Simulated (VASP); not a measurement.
# CsO (Immm) in VASP: single point with PBE

Aim: the single point of CsO with PBE.

Everything below comes from runs of VASP 6.6.1. Logs are shortened: lines on timing, memory, paths and dates and some standing lists are left out, and cuts for length are marked.

### Step 1. The structure

The structure is orthorhombic, space group Immm (No. 71). Conventional cell: a = 4.334 Å, b = 6.437 Å, c = 7.558 Å, α = 90.00°, β = 90.00°, γ = 90.00°. Around Cs (site symmetry mm2) lie 6 O at 2.96 to 3.12 Å. O (site symmetry m2m) is surrounded by 1 O at 1.51 Å.

The cell comes from a database or a generator and needn't be the stable form of this composition.

### Step 2. Single point, PBE

Contents of INCAR:

```
PREC = Accurate
ENCUT = 520
EDIFF = 1E-6
ISMEAR = 0
SIGMA = 0.1
LREAL = False
LASPH = True
NELM = 100
ALGO = Normal
ISIF = 2
LWAVE = False
LCHARG = False
GGA = PE
NBANDS = 23
```

Contents of KPOINTS:

```
Automatic mesh
0
Gamma
  6 6 6
```

Contents of POSCAR:

```
CsO
1.0
   -2.1668548600      3.2186837200      3.7788317200
    2.1668548600     -3.2186837200      3.7788317200
    2.1668548600      3.2186837200     -3.7788317200
Cs O
2 2
Direct
    0.2535603300      0.2535603300      0.0000000000
    0.7464397000      0.7464397000      0.0000000000
    0.6171968000      0.0000000000      0.6171968000
    0.3828032000      0.0000000000      0.3828032000
```

Potentials or basis: VASP PAW PBE potentials, release 64 (Cs_sv, O).

The run is started by

```
cat potpaw_PBE.64/Cs_sv/POTCAR potpaw_PBE.64/O/POTCAR > POTCAR
mpirun -np 1 vasp_std > vasp.out
```

OUTCAR:

```text
PREC = Accurate
   ENCUT = 520
   EDIFF = 1E-6
   ISMEAR = 0
   LREAL = False
   LASPH = True
   NELM = 100
   ISIF = 2
   GGA = PE

 ion  position               nearest neighbor table
   1  0.254  0.254  0.000-
   2  0.746  0.746  0.000-
   3  0.617  0.000  0.617-   4 1.51
   4  0.383  0.000  0.383-   3 1.51

  LATTYP: Found a body centered orthorhombic cell.
 ALAT       =     4.3337097200
 B/A-ratio  =     1.4854173112
 C/A-ratio  =     1.7439247038

  Lattice vectors:

 A1 = (  -2.1668548600,   3.2186837200,   3.7788317200)
 A2 = (   2.1668548600,  -3.2186837200,   3.7788317200)
 A3 = (   2.1668548600,   3.2186837200,  -3.7788317200)

Analysis of symmetry for initial positions (statically):
=====================================================================
 Subroutine PRICEL returns:
 Original cell was already a primitive cell.

 Routine SETGRP: Setting up the symmetry group for a
 body centered orthorhombic supercell.

 Subroutine GETGRP returns: Found  8 space group operations
 (whereof  8 operations were pure point group operations)
 out of a pool of  8 trial point group operations.

The static configuration has the point symmetry D_2h.

Analysis of symmetry for dynamics (positions and initial velocities):
=====================================================================
 Subroutine PRICEL returns:
 Original cell was already a primitive cell.

 Routine SETGRP: Setting up the symmetry group for a
 body centered orthorhombic supercell.

 Subroutine GETGRP returns: Found  8 space group operations
 (whereof  8 operations were pure point group operations)
 out of a pool of  8 trial point group operations.

The dynamic configuration has the point symmetry D_2h.

 Subroutine INISYM returns: Found  8 space group operations
 (whereof  8 operations are pure point group operations),
 and found     1 'primitive' translations

----------------------------------------------------------------------------------------

                                     Primitive cell

  volume of cell :     105.4206

  direct lattice vectors                    reciprocal lattice vectors
    -2.166854860  3.218683720  3.778831720     0.000000000  0.155343005  0.132316027
     2.166854860 -3.218683720  3.778831720     0.230749188  0.000000000  0.132316027
     2.166854860  3.218683720 -3.778831720     0.230749188  0.155343005  0.000000000

  length of vectors
     5.416156759  5.416156759  5.416156759     0.204056316  0.265993832  0.278166563

  position of ions in fractional coordinates (direct lattice)
     0.253560330  0.253560330  0.000000000
     0.746439700  0.746439700  0.000000000
     0.617196800  0.000000000  0.617196800
     0.382803200  0.000000000  0.382803200

  ion indices of the primitive-cell ions
   primitive index   ion index
                 1           1
                 2           2
                 3           3
                 4           4

----------------------------------------------------------------------------------------

 KPOINTS: Automatic mesh

Automatic generation of k-mesh.
 Grid dimensions read from file:
 generate k-points for:    6    6    6

 Generating k-lattice:

  Cartesian coordinates                     Fractional coordinates (reciprocal lattice)
     0.000000000  0.025890501  0.022052671     0.166666667  0.000000000  0.000000000
     0.038458198  0.000000000  0.022052671     0.000000000  0.166666667  0.000000000
     0.038458198  0.025890501  0.000000000     0.000000000  0.000000000  0.166666667

  Length of vectors
     0.034009386  0.044332305  0.046361094

  Shift w.r.t. Gamma in fractional coordinates (k-lattice)
     0.000000000  0.000000000  0.000000000

 Subroutine IBZKPT returns following result:
 ===========================================

 Found     46 irreducible k-points:

 Following reciprocal coordinates:
            Coordinates               Weight
  0.000000  0.000000  0.000000      1.000000
  0.166667  0.000000  0.000000      4.000000
  0.333333  0.000000 -0.000000      4.000000
  0.500000 -0.000000  0.000000      2.000000
  0.000000  0.166667  0.000000      4.000000
  0.166667  0.166667 -0.000000      8.000000
[... 16 lines left out ...]
 -0.166667  0.166667  0.166667      2.000000
  0.166667  0.333333  0.166667      4.000000
 [... further k-points ...]
   k-points           NKPTS =     46   k-points in BZ     NKDIM =     46   number of bands    NBANDS=     23
   number of dos      NEDOS =    301   number of ions     NIONS =      4
   total plane-waves  NPLWV =  64000
   dimension x,y,z NGX =    40 NGY =   40 NGZ =   40
   dimension x,y,z NGXF=    80 NGYF=   80 NGZF=   80
   ions per type =               2   2
   NGX,Y,Z   is equivalent  to a cutoff of  12.28, 12.28, 12.28 a.u.
   NGXF,Y,Z  is equivalent  to a cutoff of  24.56, 24.56, 24.56 a.u.
 SYSTEM =  unknown system
   PREC   = accura    normal or accurate (medium, high low for compatibility)
   ISTART =      0    job   : 0-new  1-cont  2-samecut
   ICHARG =      2    charge: 1-file 2-atom 10-const
   ISPIN  =      1    spin polarized calculation?
   LNONCOLLINEAR =      F non collinear calculations
   LSORBIT =      F    spin-orbit coupling
   LASPH  =      T    aspherical Exc in radial PAW
   ENCUT  =  520.0 eV  38.22 Ry    6.18 a.u.  10.07 10.07 10.07*2*pi/ulx,y,z
   NELM   =    100;   NELMIN=  2; NELMDL= -5     # of ELM steps
   EDIFF  = 0.1E-05   stopping-criterion for ELM
   LREAL  =      F    real-space projection
   EDIFFG = 0.1E-04   stopping-criterion for IOM
   NSW    =      0    number of steps for IOM
   IBRION =     -1    ionic relax: 0-MD 1-quasi-New 2-CG
   NFREE  =      0    steps in history (QN), initial steepest desc. (CG)
   ISIF   =      2    stress and relaxation
   ISYM   =      2    0-nonsym 1-usesym 2-fastsym
   POTIM  = 0.5000    time-step for ionic-motion
   TEBEG  =    0.0;   TEEND  =   0.0 temperature during run
   PSTRESS=    0.0 pullay stress
   NELECT =      30.0000    total number of electrons
   NUPDOWN=      -1.0000    fix difference up-down
   EMIN   =  10.00;   EMAX   =-10.00  energy-range for DOS
   EFERMI =   0.00;   METHOD = LEGACY
   ISMEAR =     0;   SIGMA  =   0.10  broadening in eV -4-tet -1-fermi 0-gaus
   EFERMI_NEDOS =   21; number of points for ismear=-14 and -15
   IALGO  =     38    algorithm
   IMIX   =      4    mixing-type and parameters
     AMIX     =   0.40;   BMIX     =  1.00
     AMIX_MAG =   1.60;   BMIX_MAG =  1.00
  volume/ion in A,a.u.               =      26.36       177.85
  Fermi-wavevector in a.u.,A,eV,Ry     =   1.076812  2.034880 15.776293  1.159525
  Thomas-Fermi vector in A             =   2.212707
   LORBIT       =      0    0 simple, 1 ext, 2 COOP (PROOUT), +10 PAW based schemes
   GGA     = PE    functional components
   LHFCALC =     F    Hartree Fock is set to
   AEXX    =    0.0000 exact exchange contribution
   IVDW    =     0    specifies the selected vdW correction
   LEPSILON=     F    determine dielectric tensor
   LRPA    =     F    only Hartree local field effects (RPA)
 non-spin polarized calculation
 Gauss-broadening in eV      SIGMA  =   0.10
  energy-cutoff  :      520.00
  volume of cell :      105.42
 maximum number of plane-waves:      2856
   NGX = 21   NGY = 21   NGZ = 21

 number of electron      30.0000006 magnetization

 Free energy of the ion-electron system (eV)
  ---------------------------------------------------
  ext. energy  EPLUGINS =         0.00000000
  ---------------------------------------------------
  free energy    TOTEN  =       -15.65262611 eV

  energy without entropy =      -15.65262611  energy(sigma->0) =      -15.65262611

 E-fermi :   2.9471     XC(G=0):  -8.5175

 val. band max:        2.4441759394   @ k =   0.0000   0.0000   0.0000
 cond. band min:       4.2752834511   @ k =   0.1667  -0.1667   0.1667
 fundamental gap:      1.8311075117
 Fermi energy:         2.9470566865

 k-point     1 :       0.0000    0.0000    0.0000
  band No.  band energies     occupation
      1     -19.8090      2.00000
      2     -19.1916      2.00000
      3     -17.6665      2.00000
      4     -11.9775      2.00000
      5      -7.0347      2.00000
      6      -6.8129      2.00000
[... 15 lines left out ...]
     22       8.5832      0.00000
     23       9.0585      0.00000

 k-point     2 :       0.1667    0.0000    0.0000
  band No.  band energies     occupation
      1     -19.7670      2.00000
      2     -19.2255      2.00000
      3     -17.6864      2.00000
      4     -11.9857      2.00000
      5      -6.9416      2.00000
      6      -6.7253      2.00000
[... 15 lines left out ...]
     22       8.5797      0.00000
     23       8.9902      0.00000

 k-point     3 :       0.3333    0.0000   -0.0000
  band No.  band energies     occupation
      1     -19.6568      2.00000
      2     -19.3196      2.00000
      3     -17.7263      2.00000
      4     -11.9990      2.00000
      5      -6.7297      2.00000
      6      -6.4909      2.00000
[... 15 lines left out ...]
     22       8.5713      0.00000
     23       8.8320      0.00000

 k-point     4 :       0.5000   -0.0000    0.0000
  band No.  band energies     occupation
      1     -19.5583      2.00000
      2     -19.4100      2.00000
      3     -17.7463      2.00000
      4     -12.0043      2.00000
      5      -6.4648      2.00000
      6      -6.4215      2.00000
[... 15 lines left out ...]
     22       8.7825      0.00000
     23       8.8100      0.00000

 k-point     5 :       0.0000    0.1667    0.0000
  band No.  band energies     occupation
      1     -19.7348      2.00000
      2     -19.2121      2.00000
      3     -17.7205      2.00000
      4     -11.9834      2.00000
      5      -6.9228      2.00000
      6      -6.8464      2.00000
[... 434 lines left out ...]
 k-point    22 :       0.3333    0.1667    0.1667
  band No.  band energies     occupation
      1     -19.4269      2.00000
      2     -19.3741      2.00000
      3     -17.8885      2.00000
      4     -11.9759      2.00000
      5      -7.0991      2.00000
      6      -6.8496      2.00000
[... 15 lines left out ...]
     22       9.1471      0.00000
     23       9.4266      0.00000

 k-point    23 :      -0.1667    0.1667    0.1667
  band No.  band energies     occupation
      1     -19.6123      2.00000
      2     -19.2240      2.00000
      3     -17.8234      2.00000
      4     -11.9780      2.00000
      5      -7.0956      2.00000
      6      -6.6557      2.00000
[... 15 lines left out ...]
     22       8.4564      0.00000
     23       9.4960      0.00000

 k-point    24 :       0.1667    0.3333    0.1667
  band No.  band energies     occupation
      1     -19.3772      2.00000
      2     -19.3646      2.00000
      3     -17.9373      2.00000
      4     -11.9745      2.00000
      5      -7.2008      2.00000
      6      -6.7905      2.00000
[... 15 lines left out ...]
     22       9.0798      0.00000
     23       9.6918      0.00000

 [... further k-points ...]
[... 5 lines left out ...]
  --------------------------------------------------------------------------------------
  -------------------------------------------------------------------------------------
  Total        0.6952758      0.9071511      0.6436969     -0.0000000      0.0000000      0.0000000
  in kB       10.5667638     13.7868333      9.7828705     -0.0000000      0.0000000      0.0000000
  external PRESSURE =      11.3788225 kB  Pullay stress =       0.0000000 kB

 VOLUME and BASIS-vectors are now :
 -----------------------------------------------------------------------------
  energy-cutoff  :      520.00
  volume of cell :      105.42
      direct lattice vectors                 reciprocal lattice vectors
    -2.166854860  3.218683720  3.778831720     0.000000000  0.155343005  0.132316027
     2.166854860 -3.218683720  3.778831720     0.230749188  0.000000000  0.132316027
     2.166854860  3.218683720 -3.778831720     0.230749188  0.155343005  0.000000000

 POSITION                                       TOTAL-FORCE (eV/Angst)
 -----------------------------------------------------------------------------------
      0.00000      0.00000      1.91632        -0.000000      0.000000      0.001878
      0.00000      0.00000      5.64134         0.000000      0.000000     -0.001878
      0.00000      3.97312      0.00000        -0.000000      0.115922      0.000000
      0.00000      2.46424      0.00000         0.000000     -0.115922      0.000000
 -----------------------------------------------------------------------------------
    total drift:                               -0.000000      0.000000     -0.000108

  FREE ENERGIE OF THE ION-ELECTRON SYSTEM (eV)
  ---------------------------------------------------
  free  energy   TOTEN  =       -15.6526261144 eV

  energy  without entropy=      -15.6526261144  energy(sigma->0) =      -15.65262611
```

It took 86 s on 1 thread of Intel Xeon 6975P-C (Granite Rapids), shared host; peak memory 0.26 GiB.

What came out:

| Quantity | Value |
| --- | --- |
| Free energy | -15.6526 eV |
| Pressure | 1.1 GPa |
| Largest force | 0.116 eV/Å |
| Band gap on the k mesh | 1.83 eV, indirect (least direct gap 1.90 eV) |

Forces in eV/Å, atoms in the order of the input:
```
Cs   0.000  0.000  0.002
Cs   0.000  0.000 -0.002
O    0.000  0.116  0.000
O    0.000 -0.116  0.000
```

Stress tensor (GPa, compression positive):
```
1.06 0.00 0.00
0.00 1.38 0.00
0.00 0.00 0.98
```

Levels at points of the mesh, in eV from the valence-band top:
| k point | band 12 | band 13 | band 14 | band 15 | band 16 | band 17 | band 18 | band 19 |
| --- | --- | --- | --- | --- | --- | --- | --- | --- |
| (0.00, 0.00, 0.00) | -3.83 | -3.77 | -0.69 | 0.00 | 1.90 | 2.16 | 2.92 | 4.18 |
| (0.50, 0.00, 0.00) | -3.76 | -3.62 | -0.50 | -0.42 | 2.54 | 3.80 | 3.86 | 5.02 |
| (0.00, 0.50, 0.00) | -3.44 | -3.33 | -0.75 | -0.37 | 2.86 | 3.42 | 4.98 | 5.25 |
| (0.50, 0.50, 0.00) | -3.50 | -3.37 | -0.77 | -0.68 | 2.72 | 3.00 | 3.38 | 4.39 |
| (0.50, 0.50, 0.50) | -3.94 | -3.50 | -0.59 | -0.41 | 2.08 | 3.62 | 3.72 | 3.94 |

Caveat: spin-orbit coupling is left out, which moves the levels of the heavy elements. A k mesh can miss the band edges.
